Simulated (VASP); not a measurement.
# Ga12O19 (a cell with a defect) in VASP: a series of runs

Ga12O19 (a cell with a defect) is run at these levels: PBE; tasks: single point.

Everything below comes from runs of VASP 6.6.1. Logs are shortened: lines on timing, memory, paths and dates and some standing lists are left out, and cuts for length are marked.

### Step 1. The cell of the first run

The cell holds a defect, 31 atoms: a = 9.250 Å, b = 5.877 Å, c = 6.416 Å, α = 103.29°, β = 103.90°, γ = 90.00°.

### Step 2. Single point, PBE

INCAR

```
SYSTEM = Ga12O19
PREC = Accurate
ENCUT = 520
EDIFF = 1E-6
ISMEAR = -1
SIGMA = 0.01
LREAL = Auto
LASPH = .TRUE.
NELM = 80
ALGO = Normal
ISIF = 2
LWAVE = .FALSE.
LCHARG = .FALSE.
GGA = PE
NBANDS = 156
NELECT = 272.0
```

KPOINTS

```
Automatic mesh
0
Gamma
  1 1 1
  0.25 0.25 0.25
```

POSCAR

```
Ga12O19
1.0
    0.0000000000      9.2496621800      0.0000000000
   -1.3977182400      0.0000000000      5.7085775500
    6.2279771500     -1.5416103600      0.0067278600
Ga O
12 19
Direct
    0.0930940859      0.7707951504      0.6437572497
    0.2216961298      0.3503768187      0.3015459153
    0.3013679960      0.2314093843      0.8033139809
    0.0223824412      0.7962055925      0.1181102727
    0.4415358035      0.6939204749      0.6861253987
    0.5516693469      0.3321077055      0.3187355942
    0.6389886140      0.2112885046      0.8374410617
    0.3596820382      0.8162384292      0.1769697149
    0.7677753436      0.6712592815      0.7026506739
    0.9068326259      0.2501754806      0.3586382510
    0.9688632697      0.2051210436      0.8275462963
    0.6861758620      0.7950768464      0.2012771370
    0.1811970807      0.7392105724     -0.0184127040
    0.1708037408      0.2900429216      0.9789872594
    0.2814097787      0.4462422163      0.6315087211
    0.0682881499      0.5967555901      0.3380622829
    0.0625750480      0.1204950045      0.2330491957
    0.2886159918      0.9142904146      0.6703862729
    0.4981602279      0.7561280117      0.0093057364
    0.4943566100      0.2736027472      0.9944468968
    0.5991269607      0.4347167380      0.6613973389
    0.3940219331      0.5879376055      0.3459621099
    0.3878356777      0.1288544645      0.3213944411
    0.6087956063      0.8983281377      0.6867206672
    0.8159386181      0.7163636260      0.0325046964
    0.8293303916      0.2634618374      1.0077007774
    0.9208762688      0.4449836188      0.6513963720
    0.7051893043      0.5828572556      0.3720582400
    0.7102866817      0.1132050309      0.3285297436
    0.9439196432      0.8715468393      0.8112950309
    1.0046845469      1.0449598645      0.5509295201
```

Potentials or basis: VASP PAW PBE potentials, release 64 (Ga_d, O).

The run is started by

```console
$ cat potpaw_PBE.64/Ga_d/POTCAR potpaw_PBE.64/O/POTCAR > POTCAR
$ mpirun -np 1 vasp_std > vasp.out
```

OUTCAR:

```text
SYSTEM = Ga12O19
   PREC = Accurate
   ENCUT = 520
   EDIFF = 1E-6
   ISMEAR = -1
   LREAL = Auto
   LASPH = .TRUE.
   NELM = 80
   ISIF = 2
   GGA = PE
   NELECT = 272.0

 ion  position               nearest neighbor table
   1  0.093  0.771  0.644-  18 1.95  16 1.95  31 1.96  30 1.96  13 2.18  11 2.91
   2  0.222  0.350  0.302-  17 1.90  14 1.96  15 2.00  23 2.01  16 2.04  22 2.04
   3  0.301  0.231  0.803-  14 1.82  15 1.84  18 1.85  20 1.89
   4  0.022  0.796  0.118-  13 1.88  17 1.88  25 1.88  16 2.00  30 2.08
   5  0.442  0.694  0.686-  18 1.92  24 1.96  19 1.96  15 1.99  22 2.06  21 2.11
   6  0.552  0.332  0.319-  23 1.94  29 1.95  28 1.96  20 1.97  21 2.08  22 2.10
   7  0.639  0.211  0.837-  26 1.82  20 1.85  24 1.86  21 1.90
   8  0.360  0.816  0.177-  13 1.80  23 1.84  19 1.85  22 1.89
   9  0.768  0.671  0.703-  30 1.90  27 1.98  24 1.99  28 2.00  25 2.01  21 2.02
  10  0.907  0.250  0.359-  17 1.89  27 1.94  29 1.94  31 1.99  26 2.21
  11  0.969  0.205  0.828-  14 1.89  26 1.91  31 1.91  30 1.95  27 1.99   1 2.91
  12  0.686  0.795  0.201-  25 1.79  28 1.82  29 1.85  19 1.85
  13  0.181  0.739  0.982-   8 1.80   4 1.88   1 2.18
  14  0.171  0.290  0.979-   3 1.82  11 1.89   2 1.96
  15  0.281  0.446  0.632-   3 1.84   5 1.99   2 2.00
  16  0.068  0.597  0.338-   1 1.95   4 2.00   2 2.04
  17  0.063  0.120  0.233-   4 1.88  10 1.89   2 1.90
  18  0.289  0.914  0.670-   3 1.85   5 1.92   1 1.95
  19  0.498  0.756  0.009-   8 1.85  12 1.85   5 1.96
  20  0.494  0.274  0.994-   7 1.85   3 1.89   6 1.97
  21  0.599  0.435  0.661-   7 1.90   9 2.02   6 2.08   5 2.11
  22  0.394  0.588  0.346-   8 1.89   2 2.04   5 2.06   6 2.10
  23  0.388  0.129  0.321-   8 1.84   6 1.94   2 2.01
  24  0.609  0.898  0.687-   7 1.86   5 1.96   9 1.99
  25  0.816  0.716  0.033-  12 1.79   4 1.88   9 2.01
  26  0.829  0.263  0.008-   7 1.82  11 1.91  10 2.21
  27  0.921  0.445  0.651-  10 1.94   9 1.98  11 1.99
  28  0.705  0.583  0.372-  12 1.82   6 1.96   9 2.00
  29  0.710  0.113  0.329-  12 1.85  10 1.94   6 1.95
  30  0.944  0.872  0.811-   9 1.90  11 1.95   1 1.96   4 2.08
  31  0.005  0.045  0.551-  11 1.91   1 1.96  10 1.99

  LATTYP: Found a triclinic cell.
 ALAT       =     5.8771994966
 B/A-ratio  =     1.6412011407
 C/A-ratio  =     2.7541529852
 COS(alpha) =     0.0064926560
 COS(beta)  =     0.5439765005
 COS(gamma) =     0.7621873503

  Lattice vectors:

 A1 = (   1.3977182400,   0.0000000000,  -5.7085775500)
 A2 = (   7.6256953900,  -1.5416103600,  -5.7018496900)
 A3 = (  -9.6605178200,  -6.1664414600, -11.4306108200)

Analysis of symmetry for initial positions (statically):
=====================================================================
 Subroutine PRICEL returns:
 Original cell was already a primitive cell.

 Routine SETGRP: Setting up the symmetry group for a
 triclinic supercell.

 Subroutine GETGRP returns: Found  1 space group operations
 (whereof  1 operations were pure point group operations)
 out of a pool of  2 trial point group operations.

The static configuration has the point symmetry C_1 .

Analysis of symmetry for dynamics (positions and initial velocities):
=====================================================================
 Subroutine PRICEL returns:
 Original cell was already a primitive cell.

 Routine SETGRP: Setting up the symmetry group for a
 triclinic supercell.

 Subroutine GETGRP returns: Found  1 space group operations
 (whereof  1 operations were pure point group operations)
 out of a pool of  2 trial point group operations.

The dynamic configuration has the point symmetry C_1 .

 Subroutine INISYM returns: Found  1 space group operations
 (whereof  1 operations are pure point group operations),
 and found     1 'primitive' translations

----------------------------------------------------------------------------------------

                                     Primitive cell

  volume of cell :     328.9392

  direct lattice vectors                    reciprocal lattice vectors
     0.000000000  9.249662180  0.000000000     0.026753887  0.108112056  0.006550563
    -1.397718240  0.000000000  5.708577550    -0.000189185  0.000000000  0.175128666
     6.227977150 -1.541610360  0.006727860     0.160523321  0.000000000  0.039303377

  length of vectors
     9.249662180  5.877199497  6.415941641     0.111565663  0.175128768  0.165264914

  position of ions in fractional coordinates (direct lattice)
     0.093094086  0.770795150  0.643757250
     0.221696130  0.350376819  0.301545915
     0.301367996  0.231409384  0.803313981
     0.022382441  0.796205593  0.118110273
     0.441535804  0.693920475  0.686125399
     0.551669347  0.332107706  0.318735594
[... 23 lines left out ...]
     0.943919643  0.871546839  0.811295031
     0.004684547  0.044959865  0.550929520

  ion indices of the primitive-cell ions
   primitive index   ion index
                 1           1
                 2           2
                 3           3
                 4           4
                 5           5
                 6           6
[... 23 lines left out ...]
                30          30
                31          31

----------------------------------------------------------------------------------------

 KPOINTS: Automatic mesh

Automatic generation of k-mesh.
 Grid dimensions read from file:
 generate k-points for:    1    1    1

 Generating k-lattice:

  Cartesian coordinates                     Fractional coordinates (reciprocal lattice)
     0.026753887  0.108112056  0.006550563     1.000000000  0.000000000  0.000000000
    -0.000189185  0.000000000  0.175128666     0.000000000  1.000000000  0.000000000
     0.160523321  0.000000000  0.039303377     0.000000000 -0.000000000  1.000000000

  Length of vectors
     0.111565663  0.175128768  0.165264914

  Shift w.r.t. Gamma in fractional coordinates (k-lattice)
     0.250000000  0.250000000  0.250000000

 Subroutine IBZKPT returns following result:
 ===========================================

 Found      1 irreducible k-points:

 Following reciprocal coordinates:
            Coordinates               Weight
  0.250000  0.250000  0.250000      2.000000
   k-points           NKPTS =      1   k-points in BZ     NKDIM =      1   number of bands    NBANDS=    156
   number of dos      NEDOS =    301   number of ions     NIONS =     31
   total plane-waves  NPLWV = 161280
   dimension x,y,z NGX =    70 NGY =   48 NGZ =   48
   dimension x,y,z NGXF=   140 NGYF=   96 NGZF=   96
   ions per type =              12  19
   NGX,Y,Z   is equivalent  to a cutoff of  12.58, 13.58, 12.44 a.u.
   NGXF,Y,Z  is equivalent  to a cutoff of  25.16, 27.16, 24.87 a.u.
 SYSTEM =  Ga12O19
   PREC   = accura    normal or accurate (medium, high low for compatibility)
   ISTART =      0    job   : 0-new  1-cont  2-samecut
   ICHARG =      2    charge: 1-file 2-atom 10-const
   ISPIN  =      1    spin polarized calculation?
   LNONCOLLINEAR =      F non collinear calculations
   LSORBIT =      F    spin-orbit coupling
   LASPH  =      T    aspherical Exc in radial PAW
   ENCUT  =  520.0 eV  38.22 Ry    6.18 a.u.  17.20 10.93 11.93*2*pi/ulx,y,z
   NELM   =     80;   NELMIN=  2; NELMDL= -5     # of ELM steps
   EDIFF  = 0.1E-05   stopping-criterion for ELM
   LREAL  =      T    real-space projection
   EDIFFG = 0.1E-04   stopping-criterion for IOM
   NSW    =      0    number of steps for IOM
   IBRION =     -1    ionic relax: 0-MD 1-quasi-New 2-CG
   NFREE  =      0    steps in history (QN), initial steepest desc. (CG)
   ISIF   =      2    stress and relaxation
   ISYM   =      2    0-nonsym 1-usesym 2-fastsym
   POTIM  = 0.5000    time-step for ionic-motion
   TEBEG  =    0.0;   TEEND  =   0.0 temperature during run
   PSTRESS=    0.0 pullay stress
   NELECT =     272.0000    total number of electrons
   NUPDOWN=      -1.0000    fix difference up-down
   EMIN   =  10.00;   EMAX   =-10.00  energy-range for DOS
   EFERMI =   0.00;   METHOD = LEGACY
   ISMEAR =    -1;   SIGMA  =   0.01  broadening in eV -4-tet -1-fermi 0-gaus
   EFERMI_NEDOS =   21; number of points for ismear=-14 and -15
   IALGO  =     38    algorithm
   IMIX   =      4    mixing-type and parameters
     AMIX     =   0.40;   BMIX     =  1.00
     AMIX_MAG =   1.60;   BMIX_MAG =  1.00
  volume/ion in A,a.u.               =      10.61        71.61
  Fermi-wavevector in a.u.,A,eV,Ry     =   1.536594  2.903742 32.125021  2.361122
  Thomas-Fermi vector in A             =   2.643221
   LORBIT       =      0    0 simple, 1 ext, 2 COOP (PROOUT), +10 PAW based schemes
   GGA     = PE    functional components
   LHFCALC =     F    Hartree Fock is set to
   AEXX    =    0.0000 exact exchange contribution
   IVDW    =     0    specifies the selected vdW correction
   LEPSILON=     F    determine dielectric tensor
   LRPA    =     F    only Hartree local field effects (RPA)
 non-spin polarized calculation
  energy-cutoff  :      520.00
  volume of cell :      328.94
 maximum number of plane-waves:      8866
 NGX is ok and might be reduce to    70
   NGX = 35   NGY = 21   NGZ = 23

 number of electron     271.9999985 magnetization

 Free energy of the ion-electron system (eV)
  ---------------------------------------------------
  ext. energy  EPLUGINS =         0.00000000
  ---------------------------------------------------
  free energy    TOTEN  =      -170.46264367 eV

  energy without entropy =     -170.46264367  energy(sigma->0) =     -170.46264367

 E-fermi :   5.1243     XC(G=0): -11.5900

 val. band max:        4.7993397084   @ k =   0.2500   0.2500   0.2500
 cond. band min:       7.8836422127   @ k =   0.2500   0.2500   0.2500
 fundamental gap:      3.0843025043
 Fermi energy:         5.1242881041

 k-point     1 :       0.2500    0.2500    0.2500
  band No.  band energies     occupation
      1     -14.8847      2.00000
      2     -14.6717      2.00000
      3     -14.4585      2.00000
      4     -14.1870      2.00000
      5     -14.0966      2.00000
      6     -13.9763      2.00000
[... 140 lines left out ...]
    147      11.0015      0.00000
    148      11.2066      0.00000
 [bands above 148 left out]

------------------------ aborting loop because EDIFF is reached ----------------------------------------

  FORCE on cell =-STRESS in cart. coord.  units (eV):
  Direction    XX          YY          ZZ          XY          YZ          ZX
  --------------------------------------------------------------------------------------
  -------------------------------------------------------------------------------------
  Total       31.4962029     41.0426023     36.8322589     -5.2255949      1.0037669     -2.3189642
  in kB      153.4098130    199.9078414    179.4003538    -25.4525136      4.8890875    -11.2950717
  external PRESSURE =     177.5726694 kB  Pullay stress =       0.0000000 kB

 VOLUME and BASIS-vectors are now :
 -----------------------------------------------------------------------------
  energy-cutoff  :      520.00
  volume of cell :      328.94
      direct lattice vectors                 reciprocal lattice vectors
     0.000000000  9.249662180  0.000000000     0.026753887  0.108112056  0.006550563
    -1.397718240  0.000000000  5.708577550    -0.000189185  0.000000000  0.175128666
     6.227977150 -1.541610360  0.006727860     0.160523321  0.000000000  0.039303377

 POSITION                                       TOTAL-FORCE (eV/Angst)
 -----------------------------------------------------------------------------------
      2.93195     -0.13133      4.40447         0.027475      0.001872     -0.046937
      1.38829      1.58575      2.00218        -0.007752     -0.013102     -0.006724
      4.67958      1.54915      1.32642        -0.008790     -0.016086     -0.002941
     -0.37728      0.02495      4.54600         0.025623     -0.006287     -0.006928
      3.30327      3.02632      3.96592         0.012685     -0.006258      0.006872
      1.52088      4.61139      1.89801        -0.009675      0.005913     -0.010771
[... 23 lines left out ...]
      3.83455      7.48024      4.98075         0.008352     -0.019716      0.010253
      3.36834     -0.80599      0.26036        -0.033909      0.013763     -0.012955
 -----------------------------------------------------------------------------------
    total drift:                               -0.001997     -0.004002      0.012169

  FREE ENERGIE OF THE ION-ELECTRON SYSTEM (eV)
  ---------------------------------------------------
  free  energy   TOTEN  =      -170.4626436710 eV

  energy  without entropy=     -170.4626436710  energy(sigma->0) =     -170.46264367
```

It took 78 s on 1 thread of Intel Xeon 6975P-C (Granite Rapids), shared host; peak memory 0.37 GiB.

Results:

```
Free energy   : -170.4626 eV
Largest force : 0.058 eV/Å
```

Forces on the atoms (eV/Å):
```
Ga   0.027  0.002 -0.047
Ga  -0.008 -0.013 -0.007
Ga  -0.009 -0.016 -0.003
Ga   0.026 -0.006 -0.007
Ga   0.013 -0.006  0.007
Ga  -0.010  0.006 -0.011
Ga  -0.005 -0.001 -0.003
Ga   0.004 -0.008  0.003
Ga   0.006  0.010  0.009
Ga  -0.047 -0.002  0.033
Ga   0.023 -0.003  0.018
Ga   0.002  0.014 -0.002
O   -0.030  0.021 -0.016
O    0.010  0.010  0.012
O    0.003 -0.018  0.012
O   -0.014 -0.010 -0.022
O   -0.014  0.019 -0.010
O   -0.015  0.014  0.004
O   -0.010  0.005 -0.005
O    0.008 -0.003  0.005
O    0.005 -0.015 -0.011
O   -0.003  0.012  0.009
O    0.024 -0.003 -0.010
O   -0.025  0.002  0.009
O    0.008 -0.021 -0.007
O    0.040 -0.002  0.017
O    0.011  0.013  0.032
O   -0.005  0.019 -0.005
O    0.011 -0.014 -0.001
O    0.008 -0.020  0.010
O   -0.034  0.014 -0.013
```

Caveat: the k points lie up to 1.10 Å⁻¹ apart; the cell carries a net charge on a neutralising background, which shifts energy and pressure; the cell is charged against a uniform background, so pressure and absolute levels hang on convention.

### Step 3. Single point, PBE

INCAR

```
SYSTEM = Ga12O19
ALGO = Normal ; EDIFF = 1E-6
ENCUT = 520 ; GGA = PE
ISIF = 2 ; ISMEAR = -1
LASPH = .True. ; LCHARG = .False.
LREAL = Auto ; LWAVE = .False.
NBANDS = 156 ; NELECT = 272.0
NELM = 100 ; PREC = Accurate
SIGMA = 0.01
```

KPOINTS is that of step 2.

POSCAR

```
Ga12O19
1.0
    0.0000000000      9.2496621800      0.0000000000
   -1.3977182400      0.0000000000      5.7085775500
    6.2279771500     -1.5416103600      0.0067278600
Ga O
12 19
Direct
    0.1030883060      0.7834302498      0.6566224717
    0.2213183077      0.3491054313      0.3132604668
    0.2799891401      0.2229463205      0.7914314744
    0.0203554989      0.8069726399      0.1273963213
    0.4479262881      0.6895289650      0.6903280323
    0.5477326603      0.3309473684      0.3120283081
    0.6320387987      0.2114302366      0.8360902381
    0.3601582960      0.8147422282      0.1792259423
    0.7676933899      0.6714418109      0.7028017863
    0.8943462263      0.3016206724      0.3409703768
    0.9716001708      0.2149635653      0.8342648618
    0.6883732826      0.8009559364      0.2042139351
    0.1762683205      0.7590748683     -0.0122998542
    0.1714958963      0.3154248372      1.0040125225
    0.2823895221      0.4517427081      0.6353756489
    0.0580602292      0.6047802031      0.3487453901
    0.0492493484      0.1294829587      0.2405652200
    0.3029808021      0.9063824736      0.6790211675
    0.5008972093      0.7583093725      0.0159248885
    0.4868522924      0.2736603485      0.9909061822
    0.5991223499      0.4371195598      0.6606995952
    0.3965749801      0.5884165858      0.3478502799
    0.3868560032      0.1275686282      0.3261948381
    0.6118160270      0.8988193932      0.6851793379
    0.8179455098      0.7256694537      0.0324989040
    0.8241276969      0.2735855622      1.0070961051
    0.9151163020      0.4398693192      0.6536818091
    0.7118049001      0.5761382884      0.3659263577
    0.7150253267      0.1173354385      0.3340660752
    0.9345310922      0.8803206181      0.7860571847
    1.0665767930      1.0881489649      0.6054299117
```

Potentials or basis: VASP PAW PBE potentials, release 64 (Ga_d, O).

The run is started by

```console
$ cat potpaw_PBE.64/Ga_d/POTCAR potpaw_PBE.64/O/POTCAR > POTCAR
$ mpirun -np 1 vasp_std > vasp.out
```

Run time: 90 s. Hardware: 1 thread of Intel Xeon 6975P-C (Granite Rapids), shared host; peak memory 0.37 GiB.

The run converged. Its results:

```
Free energy   : -170.8079 eV
Largest force : 0.649 eV/Å
```

Forces on the atoms (eV/Å):
```
Ga   0.077  0.084 -0.022
Ga   0.070 -0.041 -0.053
Ga  -0.087 -0.195 -0.093
Ga   0.041 -0.035  0.018
Ga   0.026  0.048 -0.064
Ga  -0.061 -0.032 -0.061
Ga  -0.034 -0.070 -0.051
Ga   0.010 -0.006 -0.050
Ga  -0.006  0.006 -0.031
Ga  -0.215 -0.085  0.305
Ga   0.040 -0.010  0.039
Ga  -0.006  0.027 -0.009
O   -0.027 -0.048  0.075
O    0.134 -0.024  0.145
O    0.011 -0.006  0.014
O    0.035 -0.137 -0.009
O    0.015 -0.143  0.006
O    0.050  0.165 -0.094
O    0.022  0.025 -0.033
O   -0.040 -0.081 -0.036
O   -0.024 -0.005 -0.038
O   -0.003  0.035 -0.030
O    0.044 -0.022 -0.060
O   -0.054  0.046 -0.027
O   -0.022 -0.008  0.015
O   -0.024 -0.049  0.035
O    0.021 -0.050 -0.057
O   -0.049  0.100 -0.091
O    0.034  0.030 -0.024
O   -0.198 -0.072  0.019
O    0.220  0.551  0.263
```

Levels at points of the mesh, in eV from the Fermi level:
```tsv
k point	band 134	band 135	band 136	band 137	band 138	band 139
(0.25, 0.25, 0.25)	-1.08	-0.89	-0.30	2.85	3.49	4.16
```

Caveat: the k points lie up to 1.10 Å⁻¹ apart; the cell carries a net charge on a neutralising background, which shifts energy and pressure; the cell is charged against a uniform background, so pressure and absolute levels hang on convention.

(Part 1 of 2 ends here.)
